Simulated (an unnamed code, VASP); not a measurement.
## Cross-check of ScAl3C3 between VASP and the unnamed code

Aim: how closely do two programs agree when they are given the same cell, functional and k mesh? The cell is taken from a series of runs on this material, whose earlier steps may have relaxed or scaled it; both programs get it as it stands.

Calculated with the unnamed code; plane waves, with VASP 6.6.1 beside it; single point at PBEsol.

## (1) The structure

It takes space group P6_3/mmc (No. 194, hexagonal). The conventional cell has a = 3.355 Å, b = 3.355 Å, c = 16.776 Å, α = 90.00°, β = 90.00°, γ = 120.00°. Nearest to Sc lie 6 C at 2.43 Å. Al has 3 C at 1.94 Å nearest. Nearest to Al lie 4 C at 2.02 to 2.06 Å. Nearest to C lie 3 Al at 2.06 Å and 3 Sc at 2.43 Å. C has 5 Al at 1.94 to 2.02 Å nearest. Farther neighbours are not listed.

## (2) the unnamed code: single point, PBEsol

The unnamed code runs on its default PAW (the set named soft_2) files.

A single point gives forces, pressure and levels at one fixed geometry, so differences don't come from the geometry; what else differs is listed under the comparison.

Input file input.yaml:

```yaml
crystal:
  lattice:
    - [3.355, 0.0, 0.0]
    - [-1.6775, 2.9055152297, 0.0]
    - [0.0, 0.0, 16.776]
  atoms:
    - { symbol: Sc, position: [0.0, 0.0, 0.5] }
    - { symbol: Sc, position: [0.0, 0.0, 0.0] }
    - { symbol: Al, position: [0.6666666667, 0.3333333333, 0.25] }
    - { symbol: Al, position: [0.3333333333, 0.6666666667, 0.75] }
    - { symbol: Al, position: [0.6666666667, 0.3333333333, 0.8707] }
    - { symbol: Al, position: [0.3333333333, 0.6666666667, 0.3707] }
    - { symbol: Al, position: [0.6666666667, 0.3333333333, 0.6293] }
    - { symbol: Al, position: [0.3333333333, 0.6666666667, 0.1293] }
    - { symbol: C, position: [0.6666666667, 0.3333333333, 0.4124] }
    - { symbol: C, position: [0.3333333333, 0.6666666667, 0.9124] }
    - { symbol: C, position: [0.6666666667, 0.3333333333, 0.0876] }
    - { symbol: C, position: [0.3333333333, 0.6666666667, 0.5876] }
    - { symbol: C, position: [0.6666666667, 0.3333333333, 0.75] }
    - { symbol: C, position: [0.3333333333, 0.6666666667, 0.25] }
kpoints:
  mp_grid: { grid: [6, 6, 1] }
scf:
  occupations: { method: fermi_dirac, width: 0.02 }
hamiltonian:
  xc: pbesol
output:
  forces: true
  stress: true
  efg: { quadrupole_moments_barn: { Sc: -0.22, Al: 0.1466 } }
  write_density: true
  write_potential: true
  elf: true
  volumetric_format: npy
```

Command:

```console
$ dft run input.yaml --threads 4 --pin off --max-ram 8192MiB --backend cpu --events-out ev --progress --plain --runs-dir out
```

Numbers of over 12 decimals in the logs are rounded to 6 here.

The program printed:

```text
Engine: dft, aarch64-unknown-linux-gnu
Pseudopotentials: kind: paw
Pseudopotential: Sc, paw, valence charge 11, recommended cutoff 420 eV (normal), Sc.paw
Pseudopotential: Al, paw, valence charge 3, recommended cutoff 420 eV (normal), Al.paw
Pseudopotential: C, paw, valence charge 4, recommended cutoff 420 eV (normal), C.paw
Functional definition: PBEsol
  exchange = pbesol_x
  correlation = pbesol_c
Crystal: 14 atoms, lattice volume = 163.533 Å³
Basis set: ecut = 420 eV, 3237 PW (Γ), exchange–correlation on 48×48×240 points (8 copies of the dense FFT grid, shifted against one another)
Bands: 46, of which v1, the nominal top of the filled ones, is band 32 counted from 1 (31 counted from 0)
Symmetry: 24 space group operations
Space group: P63/mmc (ITA 194), of the structure as read, at distance tolerance 5.5e-5 Å
k-points: 7 of 36
Non-local potential: Sc, projectors of the file, l = 0: 3, l = 1: 2, l = 2: 3, l = 3: 1
Non-local potential: Al, projectors of the file, l = 0: 2, l = 1: 2, l = 2: 1
Non-local potential: C, projectors of the file, l = 0: 2, l = 1: 2, l = 2: 1
PAW form: soft (Blöchl's): semilocal exchange-correlation on the pseudo side does not see the compensation charge
PAW frozen core: Sc, regenerated for the run's functional, and the local potential with it (the file was generated under x = pbe(κ = 0.804, μ = 0.219515), c = pbe(β = 0.066725))
PAW frozen core: Al, regenerated for the run's functional, and the local potential with it (the file was generated under x = pbe(κ = 0.804, μ = 0.219515), c = pbe(β = 0.066725))
PAW frozen core: C, regenerated for the run's functional, and the local potential with it (the file was generated under x = pbe(κ = 0.804, μ = 0.219515), c = pbe(β = 0.066725))
PAW one-centre angular grid: Sc, 590 points (default); XC on 64 Gauss nodes
PAW one-centre angular grid: Al, 110 points (default); XC on 64 Gauss nodes
PAW one-centre angular grid: C, 110 points (default); XC on 64 Gauss nodes
Initial density: superposition of atomic densities (neutral atoms: chi_scale 0, normalization atom), corrected by the library's trained network
Initial wavefunctions: pseudopotential atomic-orbital guess
Functional: x = pbesol(κ = 0.804, μ = 0.123457), c = pbesol(β = 0.046)
SCF iter   1: F=—  HF=-8855.322225 eV  |F-HF|=—  |Δ(HF+E_count)|=         —  Δρ=6.91e-3  dr2=1.13e-1  ethr=1.77e-3  ⟨swp⟩=6.1  Hψ=1456  notcnv=0  defer=7
preconditioner: auto → Resta (q_TF=auto, 2.333 Å⁻¹)  ε∞=6.3  [insulator: Δε(μ)=0.231 eV  Ē_g=8.715 eV  σ=0.020 eV  W_gap=0.67  n_scr=42 (ndim 8)  ℏωp=20.1 eV  f_vac=0.000  D(μ)=1.85/eV (n_scr^D=6)  ε∞_Penn≈6.3]
SCF iter   2: F=—  HF=-8855.296706 eV  |F-HF|=—  |Δ(HF+E_count)|=   2.55e-2  Δρ=2.47e-3  dr2=1.62e-2  ethr=1.77e-4  ⟨swp⟩=3.0  Hψ=566  notcnv=0  defer=44
SCF iter   3: F=—  HF=-8855.293383 eV  |F-HF|=—  |Δ(HF+E_count)|=   3.32e-3  Δρ=4.83e-4  dr2=5.11e-4  ethr=2.53e-5  ⟨swp⟩=2.0  Hψ=468  notcnv=0  defer=46
SCF iter   4: F=—  HF=-8855.293347 eV  |F-HF|=—  |Δ(HF+E_count)|=   3.55e-5  Δρ=6.13e-5  dr2=1.74e-5  ethr=7.98e-7  ⟨swp⟩=2.0  Hψ=346  notcnv=0  defer=46
SCF iter   5: F=—  HF=-8855.293413 eV  |F-HF|=—  |Δ(HF+E_count)|=   6.59e-5  Δρ=2.41e-5  dr2=1.38e-6  ethr=2.71e-8  ⟨swp⟩=2.0  Hψ=385  notcnv=0  defer=46
SCF iter   6: F=-8855.293413 eV  HF=-8855.293413 eV  |F-HF|=1.00e-8  |Δ(HF+E_count)|=   5.24e-8  Δρ=3.61e-6  dr2=3.44e-8  ethr=1.56e-10  ⟨swp⟩=12.3  Hψ=2113  notcnv=0
SCF 1 converged in 6 iterations: F = -8855.293413 eV  dr2 = 3.44e-8
  greatest PAW one-centre occupation: 0.998 electrons in one spin orbital (limit 2), on the Sc atom at site 1 (counted from 0), in its partial waves of l = 0
SCF converged after 6 iterations
Free energy (F): -8855.293413 eV
Harris-Foulkes:  -8855.293413 eV  (|F-HF|=1.00e-8)
Internal energy: -8855.291098 eV  (E = F + TS)
E sigma→0 (E₀):  -8855.292256 eV
Entropy (-TS):   -0.002315 eV (-0.165 meV/atom)
Fermi energy:    9.716892 eV
--- Per-component energies (eV) ---
  E_band       = -157.717722
  E_kinetic    = 1209.858146
  E_local      = -2859.269433  (includes V_loc(G=0)·N_el)
  E_nonlocal   = 383.040908
  E_hartree    = 1100.402263
  E_xc         = -739.693012
  E_vxc        = -801.748260  (∫ρ·V_xc dr)
  E_paw        = -5162.335906  (= ΣΔE_a)
  E_vpaw       = -290.400377  (= ΣTr[D̂ρ^β])
  E_aug_tail   = 0.000043  (compensation charges beyond the density's cutoff)
  E_ewald      = -2787.793593
  E_core_change = 0.499487  (= ΣΔE_core)
  E_smearing   = -0.002315  (= −TS)
  E_closure    = -0.000000  (closes the sum)
  Σ components = -8855.293413   (vs F -8855.293413, Δ=0.00e0)
--- Forces (eV/Å), atoms counted from 1 ---
  atom   1  Sc     0.00000000    -0.00000000     0.00000000
  atom   2  Sc     0.00000000    -0.00000000    -0.00000000
  atom   3  Al    -0.00000000     0.00000000     0.00000000
  atom   4  Al     0.00000000    -0.00000000     0.00000000
  atom   5  Al    -0.00000000     0.00000000     0.03362801
  atom   6  Al    -0.00000000    -0.00000000     0.03362801
  atom   7  Al    -0.00000000     0.00000000    -0.03362801
  atom   8  Al    -0.00000000    -0.00000000    -0.03362801
  atom   9  C      0.00000000     0.00000000     0.28312332
  atom  10  C      0.00000000    -0.00000000     0.28312332
  atom  11  C     -0.00000000     0.00000000    -0.28312332
  atom  12  C      0.00000000    -0.00000000    -0.28312332
  atom  13  C      0.00000000    -0.00000000     0.00000000
  atom  14  C      0.00000000     0.00000000     0.00000000
  max |Σ_I F_I| component: 1.85e-17 eV/Å
--- Stress (GPa, compression-positive) ---
       -1.969590       0.000000       0.000000
        0.000000      -1.969590       0.000000
        0.000000       0.000000      -3.486562
  P = ⅓ Tr σ = -2.4752 GPa (-24.752 kbar)
--- PAW observables at the nuclei: V_zz in 10²¹ V/m², potentials from the cell's mean, atoms counted from 1 ---
  atom   1  Sc V_zz =    +0.081473   η = 0.0000   by run symmetry: allowed   C_q = -0.4334 MHz
            electrostatic potential = -2370.130786 V   contact ρ = none
  atom   2  Sc V_zz =    +0.081473   η = 0.0000   by run symmetry: allowed   C_q = -0.4334 MHz
            electrostatic potential = -2370.130786 V   contact ρ = none
  atom   3  Al V_zz =    +7.347272   η = 0.0000   by run symmetry: allowed   C_q = +26.0444 MHz
            electrostatic potential = -1232.044593 V   contact ρ = none
  atom   4  Al V_zz =    +7.347272   η = 0.0000   by run symmetry: allowed   C_q = +26.0444 MHz
            electrostatic potential = -1232.044593 V   contact ρ = none
  atom   5  Al V_zz =    -0.164084   η = 0.0000   by run symmetry: allowed   C_q = -0.5816 MHz
            electrostatic potential = -1231.841844 V   contact ρ = none
  atom   6  Al V_zz =    -0.164084   η = 0.0000   by run symmetry: allowed   C_q = -0.5816 MHz
            electrostatic potential = -1231.841844 V   contact ρ = none
  atom   7  Al V_zz =    -0.164084   η = 0.0000   by run symmetry: allowed   C_q = -0.5816 MHz
            electrostatic potential = -1231.841844 V   contact ρ = none
  atom   8  Al V_zz =    -0.164084   η = 0.0000   by run symmetry: allowed   C_q = -0.5816 MHz
            electrostatic potential = -1231.841844 V   contact ρ = none
  atom   9  C  V_zz =    +0.264522   η = 0.0000   by run symmetry: allowed
            electrostatic potential = -417.675827 V   contact ρ = none
  atom  10  C  V_zz =    +0.264522   η = 0.0000   by run symmetry: allowed
            electrostatic potential = -417.675827 V   contact ρ = none
  atom  11  C  V_zz =    +0.264522   η = 0.0000   by run symmetry: allowed
            electrostatic potential = -417.675827 V   contact ρ = none
  atom  12  C  V_zz =    +0.264522   η = 0.0000   by run symmetry: allowed
            electrostatic potential = -417.675827 V   contact ρ = none
  atom  13  C  V_zz =    +1.136976   η = 0.0000   by run symmetry: allowed
            electrostatic potential = -418.338769 V   contact ρ = none
  atom  14  C  V_zz =    +1.136976   η = 0.0000   by run symmetry: allowed
            electrostatic potential = -418.338769 V   contact ρ = none
--- Band table (eV; the first three rows and the last of 7) ---
  k-point 0: bands = [... 28 lower, 9.2770, 9.4115, 9.4115, 9.7734, 11.4661, 11.7545, 11.7545, 11.7580, ... 10 higher]
  k-point 1: bands = [... 28 lower, 8.6202, 8.6589, 8.9521, 9.3076, 11.1729, 11.3070, 12.0997, 12.3536, ... 10 higher]
  k-point 2: bands = [... 28 lower, 8.0855, 8.3433, 8.4600, 8.5225, 10.1366, 10.4208, 12.1454, 12.6648, ... 10 higher]
  k-point 6: bands = [... 28 lower, 7.1345, 7.1345, 8.3318, 8.3318, 12.2387, 12.2387, 12.2429, 12.2429, ... 10 higher]
```

Wall time 1.6 s (4 threads of Arm Neoverse V2, shared host); peak memory 0.59 GiB.

The column dr2 measures how far the density is from self-consistency, as an energy; F and HF (Harris–Foulkes) agree once it is small.

The run ends at a pressure of -2.48 GPa, with forces up to 0.28 eV/Å.

[end of part 1 of 2]

[Lines on the potential files, build, host, timing and source positions are cut from VASP's logs without a mark.]

[Logs are printed without paths, hosts, clocks, repeated set-up lines and the standing remarks that a program may print on its own settings, such as how far it seeks lower states.]

[Hosts, paths, dates, database ids (printed as entryN), source tags and the programs' standing remarks are cut or masked in the printed files.]
